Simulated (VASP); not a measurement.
**CoSi2: phonons from a supercell**

Aim: the phonon dispersion and thermal properties of CoSi2. The start is a cell from a database of measured crystal structures.

Main program and level: VASP 6.6.1; LDA, spin-polarised from a ferromagnetic start (one magnetic atom a cell); plane waves and PAW (Co, Si), in the first sound run; inputs show where later runs differ.

Report form: the programs' logs are mostly left out.

The database entry behind the starting cell differs from later determinations by our own check (0.1 to 0.3 % short, probably kX units), so it need not match the best structure at ambient conditions.

### Step 1. The structure

It takes space group Fm-3m (No. 225, cubic). The conventional cell has a = 5.356 Å, b = 5.356 Å, c = 5.356 Å, α = 90.00°, β = 90.00°, γ = 90.00°. Nearest to Co lie 8 Si at 2.32 Å. Si has 4 Co at 2.32 Å nearest. Farther neighbours are not listed.

As a file:

```xyz
3
Lattice="0.0000 2.6780 2.6780 2.6780 0.0000 2.6780 2.6780 2.6780 0.0000" Properties=species:S:1:pos:R:3 pbc="T T T"
Co    0.0000    0.0000    0.0000
Si    4.0170    4.0170    4.0170
Si    1.3390    1.3390    1.3390
```

### Step 2. Relax the host

Cell and atoms are relaxed first, so that later runs start from this functional's own cell.

INCAR reads:

```
SYSTEM = CoSi2
PREC = Accurate
ENCUT = 350
EDIFF = 1E-06
NELM = 120
ISMEAR = 0
SIGMA = 0.05
LREAL = .FALSE.
ALGO = Normal
GGA = CA
NBANDS = 18
ISPIN = 2
MAGMOM = 2 0 0
LASPH = .TRUE.
LMAXMIX = 4
LORBIT = 11
LWAVE = .FALSE.
LCHARG = .FALSE.
KPAR = 4
IBRION = 2
NSW = 40
ISIF = 3
EDIFFG = -0.02
POTIM = 0.4
```

POSCAR reads:

```
CoSi2
1.0
    0.0000000000      2.6780000000      2.6780000000
    2.6780000000      0.0000000000      2.6780000000
    2.6780000000      2.6780000000      0.0000000000
Co Si
1 2
Direct
    0.0000000000      0.0000000000      0.0000000000
    0.7500000000      0.7500000000      0.7500000000
    0.2500000000      0.2500000000      0.2500000000
```

KPOINTS reads:

```
Automatic mesh
0
Gamma
6 6 6
0 0 0
```

PAW data sets: Co and Si (LDA family, release 64).

Launch:

```console
> mpirun -np 4 vasp_std
```

Elapsed: 8.4 s, on 4 MPI ranks of Intel Xeon Platinum 8259CL at 2.50GHz (Skylake/Cascade Lake), shared host; peak memory 0.52 GiB.

The moments of the start collapse, so the state is non-magnetic; other starts or orders were not tried. The k-mesh is coarse for a metal. The run keeps the 48 symmetry operations of its start, so it cannot find a distortion of lower symmetry.

Step by step:

| step | energy less that of the first step (eV) | largest force (eV/Å) | pressure (GPa) | volume (Å³) |
| --- | --- | --- | --- | --- |
| 1 | 0.0000 | 0.0000 | -8.40 | 38.41 |
| 2 | -0.0224 | 0.0000 | 7.14 | 35.50 |
| 3 | -0.0477 | 0.0000 | -0.09 | 36.68 |

| conventional cell, symmetrised | before | after | change |
| --- | --- | --- | --- |
| a (Å) | 5.356 | 5.274 | -1.5 % |
| b (Å) | 5.356 | 5.274 | -1.5 % |
| c (Å) | 5.356 | 5.274 | -1.5 % |
| volume (Å³/atom) | 12.80 | 12.23 | -4.5 % |

The relaxed structure:

```xyz
3
Lattice="0.0000 2.6371 2.6371 2.6371 0.0000 2.6371 2.6371 2.6371 0.0000" Properties=species:S:1:pos:R:3 pbc="T T T"
Co    0.0000    0.0000    0.0000
Si    3.9557    3.9557    3.9557
Si    1.3186    1.3186    1.3186
```

This step gave:

* electronic cycles: 30
* electrons: 17
* free energy (TOTEN): -21.92 eV
* energy at zero smearing: -21.92 eV
* Fermi energy: 10.80 eV
* pressure: -0.08622 GPa
* metallic: yes

The spin moment in the PAW sphere vanishes on all atoms.

The run ended after 3 ionic steps, 0.048 eV below its first step, once forces and stress met EDIFFG = -0.02.

### Step 3. Tight relaxation

Force constants are second derivatives, so residual forces and stress must first be far smaller than in an ordinary relaxation. Mesh or cutoff differ from the step before, as the input shows, which can move the cell too.

INCAR reads:

```
SYSTEM = CoSi2
PREC = Accurate
ENCUT = 350
EDIFF = 1E-08
NELM = 120
ISMEAR = 1
SIGMA = 0.2
LREAL = .FALSE.
ALGO = Fast
GGA = CA
NBANDS = 18
ISPIN = 2
MAGMOM = 2 0 0
LASPH = .TRUE.
LMAXMIX = 4
LORBIT = 11
LWAVE = .FALSE.
LCHARG = .FALSE.
KPAR = 4
IBRION = 1
NSW = 30
ISIF = 3
EDIFFG = -0.002
POTIM = 0.4
```

POSCAR reads:

```
CoSi2
1.0
    0.0000000000      2.6371234413      2.6371234413
    2.6371234413      0.0000000000      2.6371234413
    2.6371234413      2.6371234413      0.0000000000
Co Si
1 2
Direct
    0.0000000000      0.0000000000      0.0000000000
    0.7500000000      0.7500000000      0.7500000000
    0.2500000000      0.2500000000      0.2500000000
```

KPOINTS reads:

```
Automatic mesh
0
Gamma
11 11 11
0 0 0
```

Launch:

```console
> mpirun -np 4 vasp_std
```

Run time: 27 s. Hardware: 4 MPI ranks; peak memory 0.59 GiB.

Little changed from the start: no atom moved by 0.005 Å and no cell edge by 0.1 %.

This step gave:

| Property | Result |
| --- | --- |
| electronic cycles | 46 |
| free energy (TOTEN) | -21.93 eV |
| energy at zero smearing | -21.93 eV |
| Fermi energy | 10.64 eV |
| pressure | 0.002357 GPa |

The run ended after 5 ionic steps, 0.000 eV below its first step, once forces and stress met EDIFFG = -0.002.

### Step 4. Force constants in the supercell

This step: LDA, spin-polarised from a ferromagnetic start; plane waves and PAW (Co, Si) (VASP 6.6.1).

System of this step: CoSi2. The structure is cubic, space group Fm-3m (No. 225). Conventional cell: a = 5.274 Å, b = 5.274 Å, c = 5.274 Å, α = 90.00°, β = 90.00°, γ = 90.00°. Nearest to Co lie 8 Si at 2.28 Å. Nearest to Si lie 4 Co at 2.28 Å. Farther neighbours are not listed.

Each independent atom is moved by 0.015 Å both ways; the forces give the force constants out to half the supercell.

INCAR reads:

```
SYSTEM = CoSi2
PREC = Accurate
ENCUT = 350
EDIFF = 1E-07
NELM = 120
ISMEAR = 1
SIGMA = 0.2
LREAL = .FALSE.
ALGO = Fast
GGA = CA
NBANDS = 114
ISPIN = 2
MAGMOM = 2 2 2 2 2 2 2 2 0 0 0 0 0 0 0 0 0 0 0 0 0 0 0 0
LASPH = .TRUE.
LMAXMIX = 4
LWAVE = .FALSE.
LCHARG = .FALSE.
KPAR = 4
IBRION = 6
NSW = 1
NFREE = 2
POTIM = 0.015
ISIF = 0
ADDGRID = .TRUE.
```

POSCAR reads:

```
CoSi2
1.0
    0.0000000000      5.2737094780      5.2737094780
    5.2737094780      0.0000000000      5.2737094780
    5.2737094780      5.2737094780      0.0000000000
Co Si
8 16
Direct
    0.0000000000      0.0000000000      0.0000000000
    0.0000000000      0.0000000000      0.5000000000
    0.0000000000      0.5000000000      0.0000000000
    0.0000000000      0.5000000000      0.5000000000
    0.5000000000      0.0000000000      0.0000000000
    0.5000000000      0.0000000000      0.5000000000
    0.5000000000      0.5000000000      0.0000000000
    0.5000000000      0.5000000000      0.5000000000
    0.3750000000      0.3750000000      0.3750000000
    0.3750000000      0.3750000000      0.8750000000
    0.3750000000      0.8750000000      0.3750000000
    0.3750000000      0.8750000000      0.8750000000
    0.8750000000      0.3750000000      0.3750000000
    0.8750000000      0.3750000000      0.8750000000
    0.8750000000      0.8750000000      0.3750000000
    0.8750000000      0.8750000000      0.8750000000
    0.1250000000      0.1250000000      0.1250000000
    0.1250000000      0.1250000000      0.6250000000
    0.1250000000      0.6250000000      0.1250000000
    0.1250000000      0.6250000000      0.6250000000
    0.6250000000      0.1250000000      0.1250000000
    0.6250000000      0.1250000000      0.6250000000
    0.6250000000      0.6250000000      0.1250000000
    0.6250000000      0.6250000000      0.6250000000
```

KPOINTS reads:

```
Automatic mesh
0
Gamma
5 5 5
0 0 0
```

Launch:

```console
> mpirun -np 4 vasp_std
```

Wall time 19 min (4 MPI ranks); peak memory 5.1 GiB.

The magnetic state follows from one typed start and may not be the lowest. The last energy, forces, stress and levels in OUTCAR belong to the last displaced cell, not to the cell of POSCAR.

This step gave:

```
electrons          : 136
lowest frequency   : -3.39e-6 cm⁻¹
highest frequency  : 413.8 cm⁻¹
dynamically stable : yes
zero point energy  : 55.24 meV/atom
heat capacity 300  : 20.91 J/K/mol of atoms
entropy 300        : 19.86 J/K/mol of atoms
```

No long-range dipole term. The phonon branches at the labelled points (cm⁻¹):

| point | branch 1 | branch 2 | branch 3 | branch 4 | branch 5 | branch 6 | branch 7 | branch 8 | branch 9 |
| --- | --- | --- | --- | --- | --- | --- | --- | --- | --- |
| Γ | 0 | 0 | 0 | 345 | 345 | 345 | 352 | 352 | 352 |
| 0.53 of the way | 134 | 134 | 222 | 310 | 314 | 314 | 383 | 389 | 389 |
| X | 197 | 197 | 270 | 281 | 281 | 299 | 398 | 401 | 401 |
| 0.47 of the way | 202 | 208 | 264 | 274 | 281 | 323 | 391 | 392 | 409 |
| W | 208 | 236 | 236 | 279 | 281 | 363 | 363 | 386 | 414 |
| 0.47 of the way | 193 | 236 | 244 | 280 | 285 | 347 | 376 | 389 | 411 |
| K | 179 | 241 | 245 | 282 | 289 | 338 | 380 | 396 | 405 |
| 0.47 of the way | 111 | 148 | 237 | 314 | 322 | 342 | 371 | 378 | 393 |
| Γ | 0 | 0 | 0 | 345 | 345 | 345 | 352 | 352 | 352 |
| 0.47 of the way | 86 | 86 | 196 | 333 | 333 | 333 | 367 | 367 | 385 |
| L | 124 | 124 | 314 | 328 | 328 | 358 | 370 | 376 | 376 |
| 0.53 of the way | 148 | 180 | 287 | 303 | 309 | 355 | 372 | 387 | 394 |
| U | 179 | 241 | 245 | 282 | 289 | 338 | 380 | 396 | 405 |
| 0.47 of the way | 190 | 237 | 244 | 280 | 286 | 345 | 377 | 390 | 410 |
| W | 208 | 236 | 236 | 279 | 281 | 363 | 363 | 386 | 414 |
| 0.47 of the way | 158 | 190 | 280 | 298 | 303 | 362 | 364 | 388 | 399 |
| L | 124 | 124 | 314 | 328 | 328 | 358 | 370 | 376 | 376 |
| 0.53 of the way | 148 | 180 | 287 | 303 | 309 | 355 | 372 | 387 | 394 |
| K | 179 | 241 | 245 | 282 | 289 | 338 | 380 | 396 | 405 |
| jump to U | 179 | 241 | 245 | 282 | 289 | 338 | 380 | 396 | 405 |
| 0.53 of the way | 193 | 209 | 268 | 274 | 283 | 313 | 391 | 400 | 405 |
| X | 197 | 197 | 270 | 281 | 281 | 299 | 398 | 401 | 401 |

The phonon density of states has structure finer than the step of the table below, so its rows give means over 20 cm⁻¹, whole bins alone (the curve runs from -26.7 to 439 cm⁻¹). Peaks (cm⁻¹: height): 173.4: 0.0198, 322.9: 0.0478, 388.3: 0.112.

Phonon density of states against frequency; means over each step:

| frequency (cm⁻¹) | phonon density of states (states/cm⁻¹/cell) |
| --- | --- |
| 0 | 1.7e-5 |
| 20 | 1.9e-4 |
| 40 | 7.4e-4 |
| 60 | 0.00169 |
| 80 | 0.00377 |
| 100 | 0.00663 |
| 120 | 0.0134 |
| 140 | 0.0182 |
| 160 | 0.0186 |
| 180 | 0.0185 |
| 200 | 0.0148 |
| 220 | 0.00967 |
| 240 | 0.00669 |
| 260 | 0.0198 |
| 280 | 0.0341 |
| 300 | 0.0440 |
| 320 | 0.0462 |
| 340 | 0.0300 |
| 360 | 0.0289 |
| 380 | 0.0795 |
| 400 | 0.0518 |
| 420 | 0.00270 |

The heat capacity at constant volume by temperature:

| temperature (K) | heat capacity at constant volume (J/K/mol of atoms) |
| --- | --- |
| 0 | 0 |
| 25 | 0.224 |
| 75 | 4.37 |
| 100 | 7.60 |
| 150 | 13.3 |
| 175 | 15.4 |
| 200 | 17.1 |
| 250 | 19.4 |
| 275 | 20.2 |
| 300 | 20.9 |
| 350 | 21.9 |
| 375 | 22.2 |
| 425 | 22.8 |
| 450 | 23.0 |
| 475 | 23.2 |
| 525 | 23.5 |
| 550 | 23.6 |
| 575 | 23.7 |
| 625 | 23.9 |
| 650 | 24.0 |
| 700 | 24.1 |
| 725 | 24.2 |
| 750 | 24.2 |
| 800 | 24.3 |
| 825 | 24.3 |
| 850 | 24.4 |
| 900 | 24.4 |
| 925 | 24.5 |
| 975 | 24.5 |
| 1000 | 24.5 |

Vibrational entropy against temperature:

| temperature (K) | vibrational entropy (J/K/mol of atoms) |
| --- | --- |
| 0 | 0 |
| 25 | 0.0655 |
| 75 | 1.77 |
| 100 | 3.46 |
| 150 | 7.69 |
| 175 | 9.91 |
| 200 | 12.1 |
| 250 | 16.2 |
| 275 | 18.1 |
| 300 | 19.9 |
| 350 | 23.2 |
| 375 | 24.7 |
| 425 | 27.5 |
| 450 | 28.8 |
| 475 | 30.1 |
| 525 | 32.4 |
| 550 | 33.5 |
| 575 | 34.5 |
| 625 | 36.5 |
| 650 | 37.5 |
| 700 | 39.3 |
| 725 | 40.1 |
| 750 | 40.9 |
| 800 | 42.5 |
| 825 | 43.2 |
| 850 | 44.0 |
| 900 | 45.4 |
| 925 | 46.0 |
| 975 | 47.3 |
| 1000 | 47.9 |

### Step 5. What came out

```yaml
highest_frequency: 414 cm⁻¹
lowest_frequency: -3.4e-6 cm⁻¹
zero_point_energy: 55.2 meV/atom
heat_capacity_300: 20.9 J/K/mol of atoms
entropy_300: 19.9 J/K/mol of atoms
```

**Reading.** The spectrum reaches 414 cm⁻¹, and its lowest point lies at 0 cm⁻¹. No mode is imaginary, so the structure is a local minimum as far as this supercell can tell. Frequencies between the wave vectors that fit the supercell are interpolated.

[Lines on the potential files, build, host, timing and source positions are cut from VASP's logs without a mark.]

[Logs are printed without paths, hosts, clocks, repeated set-up lines and the standing remarks that a program may print on its own settings, such as how far it seeks lower states.]

[Hosts, paths, dates, database ids (printed as entryN), source tags and the programs' standing remarks are cut or masked in the printed files.]

[Runs that stopped without an error message from VASP are left out.]
